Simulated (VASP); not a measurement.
The cell holds one Nb (bcc) (111) slab, with vacuum along c, ions free to move until forces fall under 0.03 eV/Å, no reconstruction beyond this cell, dipole correction on.

Data:

```
Nb
1.0
    4.67908     0.00000     0.00000
   -2.33954     4.05220     0.00000
    0.00000     0.00000    24.59027
Nb
10
Direct
  0.00000   0.00000   0.33788
  0.66667   0.33333   0.36836
  0.33333   0.66667   0.40065
  0.00000   0.00000   0.44318
  0.66667   0.33333   0.48175
  0.33333   0.66667   0.51825
  0.00000   0.00000   0.55682
  0.66667   0.33333   0.59935
  0.33333   0.66667   0.63164
  0.00000   0.00000   0.66212
```

Method: PBE GGA, VASP's PBE PAW potentials (set 64) (plane waves; VASP 6.6.1). Numerical set-up: 400 eV cut-off, 7×7×1 Γ-centred mesh, first-order Methfessel-Paxton smearing of 0.10 eV, potentials Nb_sv.

Slab and bulk use different k-meshes, so the surface energy is good to a few per cent at best.

**Question.** Predict its surface energy, work function, band gap (on the k-mesh).

**Answer.** 
- surface energy: 2.40 J/m²
- work function: 3.79 eV
- band gap (on the k-mesh): none (metal, semimetal or under 0.01 eV)

Measured: work function 4.08 eV (computed value off by -0.29 eV), as given by Richard Tran et al., Surface Science (2019), arXiv:1902.07811.

The cell is a thin slab with vacuum, built from Nb (bcc): (111) face.
